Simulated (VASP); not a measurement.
# TeAs (I4/mmm) in VASP: notebook

Runs on TeAs. Level: PBEsol+D3(BJ). Tasks: single point.

Program: VASP 6.6.1. These are calculated values, not measurements. Logs are shortened: lines on timing, memory, paths and dates and some standing lists are left out, and cuts for length are marked.

## (1) The cell of the first run

It takes space group I4/mmm (No. 139, tetragonal). Conventional cell: a = 3.987 Å, b = 3.987 Å, c = 6.084 Å, α = 90.00°, β = 90.00°, γ = 90.00°. Within 3.7 Å of Te (site symmetry 4/mmm) lie 6 As at 2.82 to 3.04 Å. Within 3.7 Å of As (site symmetry 4/mmm) lie 6 Te at 2.82 to 3.04 Å.

## (2) Single point, PBEsol+D3(BJ) (strain -0.050 along x and y, +0.025 along z)

INCAR reads:

```
SYSTEM = TeAs
PREC = Accurate
ENCUT = 500
EDIFF = 1E-6
ISMEAR = 0
SIGMA = 0.15
LREAL = .FALSE.
LASPH = .TRUE.
NELM = 120
ALGO = Normal
ISIF = 2
LWAVE = .FALSE.
LCHARG = .FALSE.
GGA = PS
IVDW = 12
NBANDS = 12
GGA_COMPAT = .FALSE.
```

KPOINTS reads:

```
regular mesh
0
G
  14 14 14
  0 0 0
```

POSCAR reads:

```
TeAs
1.0
    0.0000000000      2.8192836500      3.0418586750
    2.8192836500      0.0000000000      3.0418586750
    2.8192836500      2.8192836500      0.0000000000
Te As
1 1
Direct
    0.5000000000      0.5000000000      0.5000000000
    0.0000000000      0.0000000000      0.0000000000
```

Potentials or basis: VASP PAW PBE potentials, release 64 (Te, As).

Launch:

```sh
$ cat potpaw_PBE.64/Te/POTCAR potpaw_PBE.64/As/POTCAR > POTCAR
$ mpirun -np 1 vasp_std > vasp.out
```

OUTCAR:

```text
SYSTEM = TeAs
   PREC = Accurate
   ENCUT = 500
   EDIFF = 1E-6
   ISMEAR = 0
   LREAL = .FALSE.
   LASPH = .TRUE.
   NELM = 120
   ISIF = 2
   GGA = PS
   IVDW = 12
 IVDW          = 12

 ion  position               nearest neighbor table
   1  0.500  0.500  0.500-   2 2.82   2 2.82   2 2.82   2 2.82   2 3.04   2 3.04
   2  0.000  0.000  0.000-   1 2.82   1 2.82   1 2.82   1 2.82   1 3.04   1 3.04

  LATTYP: Found a body centered tetragonal cell.
 ALAT       =     3.9870691740
 C/A-ratio  =     1.5258620015

  Lattice vectors:

 A1 = (  -2.8192836500,   0.0000000000,   3.0418586750)
 A2 = (   2.8192836500,   0.0000000000,   3.0418586750)
 A3 = (   0.0000000000,   2.8192836500,  -3.0418586750)

Analysis of symmetry for initial positions (statically):
=====================================================================
 Subroutine PRICEL returns:
 Original cell was already a primitive cell.

 Routine SETGRP: Setting up the symmetry group for a
 body centered tetragonal supercell.

 Subroutine GETGRP returns: Found 16 space group operations
 (whereof 16 operations were pure point group operations)
 out of a pool of 16 trial point group operations.

The static configuration has the point symmetry D_4h.

Analysis of symmetry for dynamics (positions and initial velocities):
=====================================================================
 Subroutine PRICEL returns:
 Original cell was already a primitive cell.

 Routine SETGRP: Setting up the symmetry group for a
 body centered tetragonal supercell.

 Subroutine GETGRP returns: Found 16 space group operations
 (whereof 16 operations were pure point group operations)
 out of a pool of 16 trial point group operations.

The dynamic configuration has the point symmetry D_4h.

 Subroutine INISYM returns: Found 16 space group operations
 (whereof 16 operations are pure point group operations),
 and found     1 'primitive' translations

----------------------------------------------------------------------------------------

                                     Primitive cell

  volume of cell :      48.3556

  direct lattice vectors                    reciprocal lattice vectors
     0.000000000  2.819283650  3.041858675    -0.177350016  0.177350016  0.164373185
     2.819283650  0.000000000  3.041858675     0.177350016 -0.177350016  0.164373185
     2.819283650  2.819283650  0.000000000     0.177350016  0.177350016 -0.164373185

  length of vectors
     4.147440717  4.147440717  3.987069174     0.299874308  0.299874308  0.299874308

  position of ions in fractional coordinates (direct lattice)
     0.500000000  0.500000000  0.500000000
     0.000000000  0.000000000  0.000000000

  ion indices of the primitive-cell ions
   primitive index   ion index
                 1           1
                 2           2

----------------------------------------------------------------------------------------

 KPOINTS: regular mesh

Automatic generation of k-mesh.
 Grid dimensions read from file:
 generate k-points for:   14   14   14

 Generating k-lattice:

  Cartesian coordinates                     Fractional coordinates (reciprocal lattice)
    -0.012667858  0.012667858  0.011740942     0.071428571  0.000000000  0.000000000
     0.012667858 -0.012667858  0.011740942     0.000000000  0.071428571  0.000000000
     0.012667858  0.012667858 -0.011740942     0.000000000  0.000000000  0.071428571

  Length of vectors
     0.021419593  0.021419593  0.021419593

  Shift w.r.t. Gamma in fractional coordinates (k-lattice)
     0.000000000  0.000000000  0.000000000

 Subroutine IBZKPT returns following result:
 ===========================================

 Found    244 irreducible k-points:

 Following reciprocal coordinates:
            Coordinates               Weight
  0.000000  0.000000  0.000000      1.000000
  0.071429  0.000000  0.000000      8.000000
  0.142857 -0.000000  0.000000      8.000000
  0.214286  0.000000  0.000000      8.000000
  0.285714 -0.000000  0.000000      8.000000
  0.357143 -0.000000  0.000000      8.000000
[... 16 lines left out ...]
  0.214286  0.142857  0.000000      8.000000
  0.285714  0.142857  0.000000      8.000000
 [... further k-points ...]
   k-points           NKPTS =    244   k-points in BZ     NKDIM =    244   number of bands    NBANDS=     12
   number of dos      NEDOS =    301   number of ions     NIONS =      2
   total plane-waves  NPLWV =  27000
   dimension x,y,z NGX =    30 NGY =   30 NGZ =   30
   dimension x,y,z NGXF=    60 NGYF=   60 NGZF=   60
   ions per type =               1   1
   NGX,Y,Z   is equivalent  to a cutoff of  12.03, 12.03, 12.51 a.u.
   NGXF,Y,Z  is equivalent  to a cutoff of  24.05, 24.05, 25.02 a.u.
 SYSTEM =  TeAs
   PREC   = accura    normal or accurate (medium, high low for compatibility)
   ISTART =      0    job   : 0-new  1-cont  2-samecut
   ICHARG =      2    charge: 1-file 2-atom 10-const
   ISPIN  =      1    spin polarized calculation?
   LNONCOLLINEAR =      F non collinear calculations
   LSORBIT =      F    spin-orbit coupling
   LASPH  =      T    aspherical Exc in radial PAW
   ENCUT  =  500.0 eV  36.75 Ry    6.06 a.u.   7.56  7.56  7.27*2*pi/ulx,y,z
   NELM   =    120;   NELMIN=  2; NELMDL= -5     # of ELM steps
   EDIFF  = 0.1E-05   stopping-criterion for ELM
   LREAL  =      F    real-space projection
   EDIFFG = 0.1E-04   stopping-criterion for IOM
   NSW    =      0    number of steps for IOM
   IBRION =     -1    ionic relax: 0-MD 1-quasi-New 2-CG
   NFREE  =      0    steps in history (QN), initial steepest desc. (CG)
   ISIF   =      2    stress and relaxation
   ISYM   =      2    0-nonsym 1-usesym 2-fastsym
   POTIM  = 0.5000    time-step for ionic-motion
   TEBEG  =    0.0;   TEEND  =   0.0 temperature during run
   PSTRESS=    0.0 pullay stress
   NELECT =      11.0000    total number of electrons
   NUPDOWN=      -1.0000    fix difference up-down
   EMIN   =  10.00;   EMAX   =-10.00  energy-range for DOS
   EFERMI =   0.00;   METHOD = LEGACY
   ISMEAR =     0;   SIGMA  =   0.15  broadening in eV -4-tet -1-fermi 0-gaus
   EFERMI_NEDOS =   21; number of points for ismear=-14 and -15
   IALGO  =     38    algorithm
   IMIX   =      4    mixing-type and parameters
     AMIX     =   0.40;   BMIX     =  1.00
     AMIX_MAG =   1.60;   BMIX_MAG =  1.00
  volume/ion in A,a.u.               =      24.18       163.16
  Fermi-wavevector in a.u.,A,eV,Ry     =   0.999364  1.888523 13.588514  0.998728
  Thomas-Fermi vector in A             =   2.131649
   LORBIT       =      0    0 simple, 1 ext, 2 COOP (PROOUT), +10 PAW based schemes
   GGA     = PS    functional components
   LHFCALC =     F    Hartree Fock is set to
   AEXX    =    0.0000 exact exchange contribution
   IVDW    =    12    specifies the selected vdW correction
   LEPSILON=     F    determine dielectric tensor
   LRPA    =     F    only Hartree local field effects (RPA)
 non-spin polarized calculation
 Gauss-broadening in eV      SIGMA  =   0.15
  energy-cutoff  :      500.00
  volume of cell :       48.36
 maximum number of plane-waves:      1247
   NGX = 15   NGY = 15   NGZ = 15

 number of electron      10.9999999 magnetization

 Free energy of the ion-electron system (eV)
  ---------------------------------------------------
  ext. energy  EPLUGINS =         0.00000000
  ---------------------------------------------------
  free energy    TOTEN  =        -8.41430867 eV

  energy without entropy =       -8.40311749  energy(sigma->0) =       -8.40871308

 E-fermi :   7.2311     XC(G=0): -10.2461

 val. band max:        7.2249199334   @ k =   0.3571   0.0714   0.1429
 cond. band min:       7.2333305624   @ k =  -0.2857   0.0714   0.3571
 fundamental gap:      0.0084106290
 Fermi energy:         7.2310765888

 k-point     1 :       0.0000    0.0000    0.0000
  band No.  band energies     occupation
      1      -7.6659      2.00000
      2       0.6725      2.00000
      3       4.0673      2.00000
      4       4.0673      2.00000
      5       5.3472      2.00000
      6       8.3352      0.00000
      7      10.5069      0.00000
      8      10.5069      0.00000
      9      11.5086      0.00000
     10      12.2817      0.00000
     11      12.2817      0.00000
     12      13.2200      0.00000

 k-point     2 :       0.0714    0.0000    0.0000
  band No.  band energies     occupation
      1      -7.6050      2.00000
      2       0.4001      2.00000
      3       4.0943      2.00000
      4       4.2153      2.00000
      5       5.3416      2.00000
      6       8.1475      0.00000
      7      10.1754      0.00000
      8      10.2591      0.00000
      9      11.6105      0.00000
     10      12.2515      0.00000
     11      12.3889      0.00000
     12      13.5382      0.00000

 k-point     3 :       0.1429   -0.0000    0.0000
  band No.  band energies     occupation
      1      -7.4227      2.00000
      2      -0.2755      2.00000
      3       4.1776      2.00000
      4       4.5217      2.00000
      5       5.3380      2.00000
      6       7.6957      0.00001
      7       9.4335      0.00000
      8       9.6705      0.00000
      9      11.8542      0.00000
     10      12.4098      0.00000
     11      12.7071      0.00000
     12      14.3611      0.00000
[... 286 lines left out ...]
 k-point    23 :       0.2143    0.1429    0.0000
  band No.  band energies     occupation
      1      -7.2159      2.00000
      2      -0.4319      2.00000
      3       3.5877      2.00000
      4       3.6800      2.00000
      5       5.1054      2.00000
      6       7.1933      1.27838
      7      10.5105      0.00000
      8      10.5761      0.00000
      9      10.6569      0.00000
     10      13.7086      0.00000
     11      13.7994      0.00000
     12      15.5222      0.00000

 k-point    24 :       0.2857    0.1429    0.0000
  band No.  band energies     occupation
      1      -6.9137      2.00000
      2      -1.1748      2.00000
      3       3.5724      2.00000
      4       3.8513      2.00000
      5       4.4290      2.00000
      6       7.5605      0.00190
      7       9.8738      0.00000
      8      10.1401      0.00000
      9      10.8987      0.00000
     10      14.2450      0.00000
     11      14.5108      0.00000
     12      16.6619      0.00000

 [... further k-points ...]

------------------------ aborting loop because EDIFF is reached ----------------------------------------

 Edisp (eV)   -0.88362

 E8    (eV) :    -0.5860

  FORCE on cell =-STRESS in cart. coord.  units (eV):
  Direction    XX          YY          ZZ          XY          YZ          ZX
  --------------------------------------------------------------------------------------
  -------------------------------------------------------------------------------------
  Total       1.11156     1.11156    -1.78359     0.00000     0.00000     0.00000
  in kB      36.82974    36.82974   -59.09626     0.00000     0.00000     0.00000
  external pressure =        4.85 kB  Pullay stress =        0.00 kB

 VOLUME and BASIS-vectors are now :
 -----------------------------------------------------------------------------
  energy-cutoff  :      500.00
  volume of cell :       48.36
      direct lattice vectors                 reciprocal lattice vectors
     0.000000000  2.819283650  3.041858675    -0.177350016  0.177350016  0.164373185
     2.819283650  0.000000000  3.041858675     0.177350016 -0.177350016  0.164373185
     2.819283650  2.819283650  0.000000000     0.177350016  0.177350016 -0.164373185

 POSITION                                       TOTAL-FORCE (eV/Angst)
 -----------------------------------------------------------------------------------
      2.81928      2.81928      3.04186        -0.000000      0.000000      0.000000
      0.00000      0.00000      0.00000         0.000000     -0.000000     -0.000000
 -----------------------------------------------------------------------------------
    total drift:                               -0.000000     -0.000000      0.000000

  FREE ENERGIE OF THE ION-ELECTRON SYSTEM (eV)
  ---------------------------------------------------
  free  energy   TOTEN  =        -9.2979242184 eV

  energy  without entropy=       -9.2867330459  energy(sigma->0) =       -9.29232863
```

Wall time 97 s (1 thread of Intel Xeon 8481C, shared host); peak memory 0.29 GiB.

What came out:

```yaml
Free_energy: -9.2979 eV
Pressure: 0.5 GPa
Band_gap_on_the_k_mesh: zero (an odd number of electrons rules out a gap without spin polarisation)
Dispersion_energy_per_atom: -0.442 eV
```

Levels at points of the mesh, in eV from the Fermi level:
```
           k point  band 1  band 2  band 3  band 4  band 5  band 6  band 7  band 8  band 9  band 10
(0.00, 0.00, 0.00)  -14.90   -6.56   -3.16   -3.16   -1.88    1.10    3.28    3.28    4.28     5.05
(0.50, 0.00, 0.00)  -12.26  -11.73   -2.06   -1.71   -1.54   -1.31   -1.05   -0.36    8.57     8.96
(0.50, 0.50, 0.00)  -12.96   -8.77   -6.88   -4.70   -4.70    1.86    4.76    4.76    5.56     9.31
(0.50, 0.00, 0.50)  -11.98   -9.86   -7.16   -5.45   -4.29    1.74    3.37    5.54    6.91     9.09
```

Caveat: the cell differs from its parent crystal (strain -0.050 along x and y, +0.025 along z); the stress differs along the axes, from -6 to 4 GPa; the PAW data sets were made with another functional, which shifts forces and pressure a little; spin-orbit coupling is left out, which moves the levels of the heavy elements; an odd number of electrons without spin polarisation forces a metal; a magnetic or distorted state may lie lower.

## (3) Single point, PBEsol+D3(BJ) (strain +0.000 along x and y, -0.050 along z)

INCAR reads:

```
ALGO = Normal ; EDIFF = 1E-6
ENCUT = 500 ; GGA = PS
GGA_COMPAT = False ; ISIF = 2
ISMEAR = 0 ; IVDW = 12
LASPH = True ; LCHARG = False
LREAL = False ; LWAVE = False
NBANDS = 12 ; NELM = 120
PREC = Accurate ; SIGMA = 0.15
```

KPOINTS reads:

```
k-points
0
Gamma
  14 14 14
```

POSCAR reads:

```
TeAs
1.0
    0.0000000000      2.9676670000      2.8192836500
    2.9676670000      0.0000000000      2.8192836500
    2.9676670000      2.9676670000      0.0000000000
Te As
1 1
Direct
    0.5000000000      0.5000000000      0.5000000000
    0.0000000000      0.0000000000      0.0000000000
```

Potentials or basis: VASP PAW PBE potentials, release 64 (Te, As).

Launch:

```sh
$ cat potpaw_PBE.64/Te/POTCAR potpaw_PBE.64/As/POTCAR > POTCAR
$ mpirun -np 1 vasp_std > vasp.out
```

OUTCAR:

```text
EDIFF = 1E-6
   ENCUT = 500
   GGA = PS
   ISIF = 2
   ISMEAR = 0
   IVDW = 12
   LASPH = True
   LREAL = False
   NELM = 120
   PREC = Accurate
 IVDW          = 12

 ion  position               nearest neighbor table
   1  0.500  0.500  0.500-   2 2.82   2 2.82   2 2.97   2 2.97   2 2.97   2 2.97
   2  0.000  0.000  0.000-   1 2.82   1 2.82   1 2.97   1 2.97   1 2.97   1 2.97

  LATTYP: Found a body centered tetragonal cell.
 ALAT       =     4.1969149200
 C/A-ratio  =     1.3435028843

[... 550 lines left out ...]
------------------------ aborting loop because EDIFF is reached ----------------------------------------

 Edisp (eV)   -0.85985

 E8    (eV) :    -0.5702

  FORCE on cell =-STRESS in cart. coord.  units (eV):
  Direction    XX          YY          ZZ          XY          YZ          ZX
  --------------------------------------------------------------------------------------
  -------------------------------------------------------------------------------------
  Total      -1.33669    -1.33669     0.89153     0.00000    -0.00000    -0.00000
  in kB     -43.12639   -43.12639    28.76389     0.00000    -0.00000    -0.00000
  external pressure =      -19.16 kB  Pullay stress =        0.00 kB

 VOLUME and BASIS-vectors are now :
 -----------------------------------------------------------------------------
  energy-cutoff  :      500.00
  volume of cell :       49.66
      direct lattice vectors                 reciprocal lattice vectors
     0.000000000  2.967667000  2.819283650    -0.168482515  0.168482515  0.177350016
     2.967667000  0.000000000  2.819283650     0.168482515 -0.168482515  0.177350016
     2.967667000  2.967667000  0.000000000     0.168482515  0.168482515 -0.177350016

 POSITION                                       TOTAL-FORCE (eV/Angst)
 -----------------------------------------------------------------------------------
      2.96767      2.96767      2.81928         0.000000     -0.000000      0.000000
      0.00000      0.00000      0.00000        -0.000000      0.000000      0.000000
 -----------------------------------------------------------------------------------
    total drift:                               -0.000000     -0.000000      0.000000

  FREE ENERGIE OF THE ION-ELECTRON SYSTEM (eV)
  ---------------------------------------------------
  free  energy   TOTEN  =        -9.3298969328 eV

  energy  without entropy=       -9.3211064381  energy(sigma->0) =       -9.32550169
```

stdout:

```text
POSCAR found type information on POSCAR TeAs
 POSCAR found :  2 types and       2 ions
 scaLAPACK will be used
 -----------------------------------------------------------------------------
|                                                                             |
|                                                                             |
|     You enforced a specific xc type in the INCAR file but a different       |
|     I HOPE YOU KNOW WHAT YOU ARE DOING!                                     |
|                                                                             |
 -----------------------------------------------------------------------------

 LDA part: xc-table for (Slater+PW92), standard interpolation
 POSCAR, INCAR and KPOINTS ok, starting setup
 FFT: planning ... GRIDC
 FFT: planning ... GRID_SOFT
 FFT: planning ... GRID
 WAVECAR not read
 entering main loop
```

Wall time 90 s (1 thread of Intel Xeon (Emerald Rapids), shared host); peak memory 0.3 GiB.

Results:

| Property | Result |
| --- | --- |
| Free energy | -9.3299 eV |
| Pressure | -1.9 GPa |
| Band gap on the k mesh | zero (an odd number of electrons rules out a gap without spin polarisation) |
| Dispersion energy per atom | -0.430 eV |

Caveat: the cell differs from its parent crystal (strain +0.000 along x and y, -0.050 along z); the stress differs along the axes, from -4 to 3 GPa; the PAW data sets were made with another functional, which shifts forces and pressure a little; spin-orbit coupling is left out, which moves the levels of the heavy elements; an odd number of electrons without spin polarisation forces a metal; a magnetic or distorted state may lie lower.
